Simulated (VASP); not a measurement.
# TlBi2 (P6/mmm) in VASP: notebook

TlBi2 is run at these levels: r2SCAN; tasks: single point.

Program: VASP 6.6.1. These are calculated values, not measurements. Logs are shortened: lines on timing, memory, paths and dates and some standing lists are left out, and cuts for length are marked.

## 1. The cell of the first run

Symmetry: P6/mmm, No. 191, hexagonal system. Conventional cell: a = 5.512 Å, b = 5.512 Å, c = 3.277 Å, α = 90.00°, β = 90.00°, γ = 120.00°. Within 4.3 Å of Tl (site symmetry 6/mmm) lie 2 Tl at 3.28 Å and 12 Bi at 3.58 Å. Within 4.2 Å of Bi (site symmetry -6m2) lie 5 Bi at 3.18 to 3.28 Å and 6 Tl at 3.58 Å.

## 2. Single point, r2SCAN

File POSCAR:

```
TlBi2
1.0
    5.5116554578      0.0000000000      0.0000000000
   -2.7558272461      4.7732327631      0.0000000000
    0.0000000000      0.0000000000      3.2766353919
Tl Bi
1 2
Direct
    0.0000000000      0.0000000000      0.0000000000
    0.6666666667      0.3333333333      0.5000000000
    0.3333333333      0.6666666667      0.5000000000
```

File INCAR.step1:

```
SYSTEM = TlBi2
ALGO = Normal
EDIFF = 1E-4
ENCUT = 520
GGA = PE
ISMEAR = -1
LASPH = .True.
LCHARG = .False.
LREAL = .False.
LWAVE = .True.
NBANDS = 28
NELM = 100
PREC = Accurate
SIGMA = 0.1
```

File INCAR.step2:

```
SYSTEM = TlBi2
ALGO = Normal
EDIFF = 1E-6
ENCUT = 520
ISIF = 2
ISMEAR = -1
ISTART = 1
LASPH = .True.
LCHARG = .False.
LMIXTAU = .True.
LREAL = .False.
LWAVE = .False.
METAGGA = R2SCAN
NBANDS = 28
NELM = 100
PREC = Accurate
SIGMA = 0.1
```

File KPOINTS:

```
k-points
0
Gamma
  7 7 10
  0 0 0
```

Potentials or basis: VASP PAW PBE potentials, release 64 (Tl_d, Bi_d).

Started as:

```console
> cat potpaw_PBE.64/Tl_d/POTCAR potpaw_PBE.64/Bi_d/POTCAR > POTCAR
> cp INCAR.step1 INCAR
> mpirun -np 1 vasp_std > vasp.out
> cp INCAR.step2 INCAR
> mpirun -np 1 vasp_std > vasp.out
```

OUTCAR:

```text
SYSTEM = TlBi2
   EDIFF = 1E-6
   ENCUT = 520
   ISIF = 2
   ISMEAR = -1
   ISTART = 1
   LASPH = .True.
   LREAL = .False.
   METAGGA = R2SCAN
   NELM = 100
   PREC = Accurate

 ion  position               nearest neighbor table
   1  0.000  0.000  0.000-   3 3.58   3 3.58   2 3.58   2 3.58   2 3.58   3 3.58   2 3.58   3 3.58
                             2 3.58   2 3.58   3 3.58   3 3.58
   2  0.667  0.333  0.500-   3 3.18   3 3.18   3 3.18   1 3.58   1 3.58   1 3.58   1 3.58   1 3.58
                             1 3.58
   3  0.333  0.667  0.500-   2 3.18   2 3.18   2 3.18   1 3.58   1 3.58   1 3.58   1 3.58   1 3.58
                             1 3.58

  LATTYP: Found a hexagonal cell.
 ALAT       =     5.5116554578
 C/A-ratio  =     0.5944920572

  Lattice vectors:

 A1 = (   5.5116554578,   0.0000000000,   0.0000000000)
 A2 = (  -2.7558272461,   4.7732327631,   0.0000000000)
 A3 = (   0.0000000000,   0.0000000000,   3.2766353919)

Analysis of symmetry for initial positions (statically):
=====================================================================
 Subroutine PRICEL returns:
 Original cell was already a primitive cell.

 Routine SETGRP: Setting up the symmetry group for a
 hexagonal supercell.

 Subroutine GETGRP returns: Found 24 space group operations
 (whereof 24 operations were pure point group operations)
 out of a pool of 24 trial point group operations.

The static configuration has the point symmetry D_6h.

Analysis of symmetry for dynamics (positions and initial velocities):
=====================================================================
 Subroutine PRICEL returns:
 Original cell was already a primitive cell.

 Routine SETGRP: Setting up the symmetry group for a
 hexagonal supercell.

 Subroutine GETGRP returns: Found 24 space group operations
 (whereof 24 operations were pure point group operations)
 out of a pool of 24 trial point group operations.

The dynamic configuration has the point symmetry D_6h.

 Subroutine INISYM returns: Found 24 space group operations
 (whereof 24 operations are pure point group operations),
 and found     1 'primitive' translations

----------------------------------------------------------------------------------------

                                     Primitive cell

  volume of cell :      86.2031

  direct lattice vectors                    reciprocal lattice vectors
     5.511655458  0.000000000  0.000000000     0.181433692  0.104750792  0.000000000
    -2.755827246  4.773232763  0.000000000     0.000000000  0.209501621  0.000000000
     0.000000000  0.000000000  3.276635392     0.000000000  0.000000000  0.305191112

  length of vectors
     5.511655458  5.511654454  3.276635392     0.209501583  0.209501621  0.305191112

  position of ions in fractional coordinates (direct lattice)
     0.000000000  0.000000000  0.000000000
     0.666666667  0.333333333  0.500000000
     0.333333333  0.666666667  0.500000000

  ion indices of the primitive-cell ions
   primitive index   ion index
                 1           1
                 2           2
                 3           3

----------------------------------------------------------------------------------------

 KPOINTS: k-points

Automatic generation of k-mesh.
 Grid dimensions read from file:
 generate k-points for:    7    7   10

 Generating k-lattice:

  Cartesian coordinates                     Fractional coordinates (reciprocal lattice)
     0.025919099  0.014964399  0.000000000     0.142857143  0.000000000  0.000000000
     0.000000000  0.029928803  0.000000000     0.000000000  0.142857143  0.000000000
     0.000000000  0.000000000  0.030519111     0.000000000  0.000000000  0.100000000

  Length of vectors
     0.029928798  0.029928803  0.030519111

  Shift w.r.t. Gamma in fractional coordinates (k-lattice)
     0.000000000  0.000000000  0.000000000

 Subroutine IBZKPT returns following result:
 ===========================================

 Found     48 irreducible k-points:

 Following reciprocal coordinates:
            Coordinates               Weight
  0.000000  0.000000  0.000000      1.000000
  0.142857 -0.000000  0.000000      6.000000
  0.285714 -0.000000  0.000000      6.000000
  0.428571 -0.000000  0.000000      6.000000
  0.142857  0.142857  0.000000      6.000000
  0.285714  0.142857  0.000000     12.000000
[... 16 lines left out ...]
  0.428571  0.142857  0.200000     12.000000
  0.285714  0.285714  0.200000     12.000000
 [... further k-points ...]
   k-points           NKPTS =     48   k-points in BZ     NKDIM =     48   number of bands    NBANDS=     28
   number of dos      NEDOS =    301   number of ions     NIONS =      3
   total plane-waves  NPLWV =  42336
   dimension x,y,z NGX =    42 NGY =   42 NGZ =   24
   dimension x,y,z NGXF=    84 NGYF=   84 NGZF=   48
   ions per type =               1   2
   NGX,Y,Z   is equivalent  to a cutoff of  12.67, 12.67, 12.18 a.u.
   NGXF,Y,Z  is equivalent  to a cutoff of  25.34, 25.34, 24.35 a.u.
 SYSTEM =  TlBi2
   PREC   = accura    normal or accurate (medium, high low for compatibility)
   ISTART =      1    job   : 0-new  1-cont  2-samecut
   ICHARG =      0    charge: 1-file 2-atom 10-const
   ISPIN  =      1    spin polarized calculation?
   LNONCOLLINEAR =      F non collinear calculations
   LSORBIT =      F    spin-orbit coupling
   LASPH  =      T    aspherical Exc in radial PAW
   ENCUT  =  520.0 eV  38.22 Ry    6.18 a.u.  10.25 10.25  6.09*2*pi/ulx,y,z
   NELM   =    100;   NELMIN=  2; NELMDL=  0     # of ELM steps
   EDIFF  = 0.1E-05   stopping-criterion for ELM
   LREAL  =      F    real-space projection
   EDIFFG = 0.1E-04   stopping-criterion for IOM
   NSW    =      0    number of steps for IOM
   IBRION =     -1    ionic relax: 0-MD 1-quasi-New 2-CG
   NFREE  =      0    steps in history (QN), initial steepest desc. (CG)
   ISIF   =      2    stress and relaxation
   ISYM   =      2    0-nonsym 1-usesym 2-fastsym
   POTIM  = 0.5000    time-step for ionic-motion
   TEBEG  =    0.0;   TEEND  =   0.0 temperature during run
   PSTRESS=    0.0 pullay stress
   NELECT =      43.0000    total number of electrons
   NUPDOWN=      -1.0000    fix difference up-down
   EMIN   =  10.00;   EMAX   =-10.00  energy-range for DOS
   EFERMI =   0.00;   METHOD = LEGACY
   ISMEAR =    -1;   SIGMA  =   0.10  broadening in eV -4-tet -1-fermi 0-gaus
   EFERMI_NEDOS =   21; number of points for ismear=-14 and -15
   IALGO  =     38    algorithm
   IMIX   =      4    mixing-type and parameters
     AMIX     =   0.40;   BMIX     =  1.00
     AMIX_MAG =   1.60;   BMIX_MAG =  1.00
  volume/ion in A,a.u.               =      28.73       193.91
  Fermi-wavevector in a.u.,A,eV,Ry     =   1.298345  2.453516 22.935331  1.685699
  Thomas-Fermi vector in A             =   2.429679
   LORBIT       =      0    0 simple, 1 ext, 2 COOP (PROOUT), +10 PAW based schemes
   METAGGA = R2SCAN    functional components
   LHFCALC =     F    Hartree Fock is set to
   AEXX    =    0.0000 exact exchange contribution
   IVDW    =     0    specifies the selected vdW correction
   LEPSILON=     F    determine dielectric tensor
   LRPA    =     F    only Hartree local field effects (RPA)
 non-spin polarized calculation
  energy-cutoff  :      520.00
  volume of cell :       86.20
 maximum number of plane-waves:      2346
 NGX is ok and might be reduce to    42
   NGX = 21   NGY = 21   NGZ = 13

 number of electron      43.0000000 magnetization

 Free energy of the ion-electron system (eV)
  ---------------------------------------------------
  ext. energy  EPLUGINS =         0.00000000
  ---------------------------------------------------
  free energy    TOTEN  =      -169.97023565 eV

  energy without entropy =     -169.92646852  energy(sigma->0) =     -169.94835208

 E-fermi :   8.1577     XC(G=0): -11.2206

 val. band max:        8.1455697025   @ k =   0.1429   0.1429   0.1000
 cond. band min:       8.1787243328   @ k =   0.1429  -0.0000   0.3000
 fundamental gap:      0.0331546303
 Fermi energy:         8.1577084169

 k-point     1 :       0.0000    0.0000    0.0000
  band No.  band energies     occupation
      1     -15.6953      2.00000
      2     -15.5710      2.00000
      3     -15.5710      2.00000
      4     -15.5473      2.00000
      5     -15.4542      2.00000
      6     -15.4542      2.00000
[... 20 lines left out ...]
     27      15.7864      0.00000
     28      18.1517      0.00000

 k-point     2 :       0.1429   -0.0000    0.0000
  band No.  band energies     occupation
      1     -15.6931      2.00000
      2     -15.5985      2.00000
      3     -15.5878      2.00000
      4     -15.5321      2.00000
      5     -15.4555      2.00000
      6     -15.4514      2.00000
[... 20 lines left out ...]
     27      15.6191      0.00000
     28      17.7400      0.00000

 k-point     3 :       0.2857   -0.0000    0.0000
  band No.  band energies     occupation
      1     -15.6870      2.00000
      2     -15.6337      2.00000
      3     -15.6157      2.00000
      4     -15.5245      2.00000
      5     -15.4581      2.00000
      6     -15.4439      2.00000
[... 20 lines left out ...]
     27      15.8719      0.00000
     28      16.9718      0.00000

 k-point     4 :       0.4286   -0.0000    0.0000
  band No.  band energies     occupation
      1     -15.6770      2.00000
      2     -15.6602      2.00000
      3     -15.6334      2.00000
      4     -15.5237      2.00000
      5     -15.4601      2.00000
      6     -15.4359      2.00000
[... 578 lines left out ...]
     27      13.4411      0.00000
     28      16.0592      0.00000

 k-point    23 :       0.4286    0.1429    0.2000
  band No.  band energies     occupation
      1     -15.6533      2.00000
      2     -15.6143      2.00000
      3     -15.5874      2.00000
      4     -15.5003      2.00000
      5     -15.4662      2.00000
      6     -15.4443      2.00000
[... 20 lines left out ...]
     27      13.1661      0.00000
     28      15.7941      0.00000

 k-point    24 :       0.2857    0.2857    0.2000
  band No.  band energies     occupation
      1     -15.6616      2.00000
      2     -15.6018      2.00000
      3     -15.5935      2.00000
      4     -15.5018      2.00000
      5     -15.4593      2.00000
      6     -15.4408      2.00000
[... 20 lines left out ...]
     27      13.4665      0.00000
     28      17.0190      0.00000

 [... further k-points ...]
[... 5 lines left out ...]
  --------------------------------------------------------------------------------------
  -------------------------------------------------------------------------------------
  Total        3.3808349      3.3808336      3.3559898      0.0000003      0.0000000     -0.0000000
  in kB       62.8364654     62.8364423     62.3746939      0.0000064      0.0000000     -0.0000000
  external PRESSURE =      62.6825339 kB  Pullay stress =       0.0000000 kB

 VOLUME and BASIS-vectors are now :
 -----------------------------------------------------------------------------
  energy-cutoff  :      520.00
  volume of cell :       86.20
      direct lattice vectors                 reciprocal lattice vectors
     5.511655458  0.000000000  0.000000000     0.181433692  0.104750792  0.000000000
    -2.755827246  4.773232763  0.000000000     0.000000000  0.209501621  0.000000000
     0.000000000  0.000000000  3.276635392     0.000000000  0.000000000  0.305191112

 POSITION                                       TOTAL-FORCE (eV/Angst)
 -----------------------------------------------------------------------------------
      0.00000      0.00000      0.00000         0.000000      0.000000      0.000000
      2.75583      1.59108      1.63832        -0.000000      0.000000      0.000000
      0.00000      3.18216      1.63832         0.000000     -0.000000      0.000000
 -----------------------------------------------------------------------------------
    total drift:                                0.000000      0.000000     -0.000000

  FREE ENERGIE OF THE ION-ELECTRON SYSTEM (eV)
  ---------------------------------------------------
  free  energy   TOTEN  =      -169.9702356508 eV

  energy  without entropy=     -169.9264685178  energy(sigma->0) =     -169.94835208
```

It took 3.9 min on 1 thread of Intel Xeon 6975P-C, shared host; peak memory 0.27 GiB.

What came out:

- Free energy: -169.9702 eV
- Pressure: 6.3 GPa

Levels at points of the mesh, in eV from the Fermi level:
| k point | band 18 | band 19 | band 20 | band 21 | band 22 | band 23 | band 24 | band 25 | band 26 | band 27 |
| --- | --- | --- | --- | --- | --- | --- | --- | --- | --- | --- |
| (0.00, 0.00, 0.00) | -6.36 | -3.70 | -3.70 | -2.21 | -2.21 | 2.53 | 6.49 | 7.38 | 7.63 | 7.63 |
| (0.00, 0.00, 0.50) | -6.86 | -2.15 | -2.09 | -2.09 | -2.08 | -0.34 | 1.68 | 1.68 | 2.18 | 2.18 |

Caveat: the PAW data sets were made with another functional, which shifts forces and pressure a little; spin-orbit coupling is left out, which moves the levels of the heavy elements.

## 3. Single point, r2SCAN

This run uses another cell than the first one, of 29.53 Å³/atom, 1.028 times its volume.

File POSCAR:

```
TlBi2
1.0
    5.5622239289      0.0000000000      0.0000000000
   -2.7811114773      4.8170263356      0.0000000000
    0.0000000000      0.0000000000      3.3066979463
Tl Bi
1 2
Direct
    0.0000000000      0.0000000000      0.0000000000
    0.6666666667      0.3333333333      0.5000000000
    0.3333333333      0.6666666667      0.5000000000
```

File INCAR.step1:

```
SYSTEM = TlBi2
  ALGO = Normal
  EDIFF = 1E-4
  ENCUT = 520
  GGA = PE
  ISMEAR = -1
  LASPH = .True.
  LCHARG = .False.
  LREAL = .False.
  LWAVE = .True.
  NBANDS = 28
  NELM = 100
  PREC = Accurate
  SIGMA = 0.1
```

File INCAR.step2:

```
SYSTEM = TlBi2
  ALGO = Normal
  EDIFF = 1E-6
  ENCUT = 520
  ISIF = 2
  ISMEAR = -1
  ISTART = 1
  LASPH = .True.
  LCHARG = .False.
  LMIXTAU = .True.
  LREAL = .False.
  LWAVE = .False.
  METAGGA = R2SCAN
  NBANDS = 28
  NELM = 100
  PREC = Accurate
  SIGMA = 0.1
```

KPOINTS is that of step 2.

Potentials or basis: VASP PAW PBE potentials, release 64 (Tl_d, Bi_d).

Started as:

```console
> cat potpaw_PBE.64/Tl_d/POTCAR potpaw_PBE.64/Bi_d/POTCAR > POTCAR
> cp INCAR.step1 INCAR
> mpirun -np 1 vasp_std > vasp.out
> cp INCAR.step2 INCAR
> mpirun -np 1 vasp_std > vasp.out
```

OUTCAR:

```text
SYSTEM = TlBi2
   EDIFF = 1E-6
   ENCUT = 520
   ISIF = 2
   ISMEAR = -1
   ISTART = 1
   LASPH = .True.
   LREAL = .False.
   METAGGA = R2SCAN
   NELM = 100
   PREC = Accurate

 ion  position               nearest neighbor table
   1  0.000  0.000  0.000-   3 3.61   3 3.61   2 3.61   2 3.61   2 3.61   3 3.61   2 3.61   3 3.61
                             2 3.61   2 3.61   3 3.61   3 3.61
   2  0.667  0.333  0.500-   3 3.21   3 3.21   3 3.21   1 3.61   1 3.61   1 3.61   1 3.61   1 3.61
                             1 3.61
   3  0.333  0.667  0.500-   2 3.21   2 3.21   2 3.21   1 3.61   1 3.61   1 3.61   1 3.61   1 3.61
                             1 3.61
[... 937 lines left out ...]

 [... further k-points ...]
[... 5 lines left out ...]
  --------------------------------------------------------------------------------------
  -------------------------------------------------------------------------------------
  Total        2.4252172      2.4252163      2.4871689      0.0000002      0.0000000      0.0000000
  in kB       43.8570289     43.8570127     44.9773479      0.0000044      0.0000000      0.0000000
  external PRESSURE =      44.2304632 kB  Pullay stress =       0.0000000 kB

 VOLUME and BASIS-vectors are now :
 -----------------------------------------------------------------------------
  energy-cutoff  :      520.00
  volume of cell :       88.60
      direct lattice vectors                 reciprocal lattice vectors
     5.562223929  0.000000000  0.000000000     0.179784204  0.103798459  0.000000000
    -2.781111477  4.817026336  0.000000000     0.000000000  0.207596955  0.000000000
     0.000000000  0.000000000  3.306697946     0.000000000  0.000000000  0.302416494

 POSITION                                       TOTAL-FORCE (eV/Angst)
 -----------------------------------------------------------------------------------
      0.00000      0.00000      0.00000        -0.000000      0.000000      0.000000
      2.78111      1.60568      1.65335        -0.000000     -0.000000     -0.000000
      0.00000      3.21135      1.65335         0.000000      0.000000      0.000000
 -----------------------------------------------------------------------------------
    total drift:                                0.000000      0.000000     -0.000000

  FREE ENERGIE OF THE ION-ELECTRON SYSTEM (eV)
  ---------------------------------------------------
  free  energy   TOTEN  =      -170.0511544255 eV

  energy  without entropy=     -170.0066524207  energy(sigma->0) =     -170.02890342
```

OUTCAR.step1:

```text
SYSTEM = TlBi2
   EDIFF = 1E-4
   ENCUT = 520
   GGA = PE
   ISMEAR = -1
   LASPH = .True.
[... 972 lines left out ...]
      0.00000      0.00000      0.00000         0.000000      0.000000     -0.000000
      2.78111      1.60568      1.65335         0.000000      0.000000     -0.000000
      0.00000      3.21135      1.65335        -0.000000     -0.000000      0.000000
 -----------------------------------------------------------------------------------
    total drift:                                0.000000      0.000000     -0.000000

  FREE ENERGIE OF THE ION-ELECTRON SYSTEM (eV)
  ---------------------------------------------------
  free  energy   TOTEN  =        -9.9481817880 eV

  energy  without entropy=       -9.9024826908  energy(sigma->0) =       -9.92533224
```

Wall time 4.9 min (1 thread of Intel Xeon 6975P-C, shared host); peak memory 0.3 GiB.

What came out:

```yaml
Free_energy: -170.0512 eV
Pressure: 4.4 GPa
```

Stress tensor (GPa, compression positive):
```
4.39 0.00 0.00
0.00 4.39 0.00
0.00 0.00 4.50
```

Caveat: the PAW data sets were made with another functional, which shifts forces and pressure a little; spin-orbit coupling is left out, which moves the levels of the heavy elements.

(Part 1 of 2 ends here.)
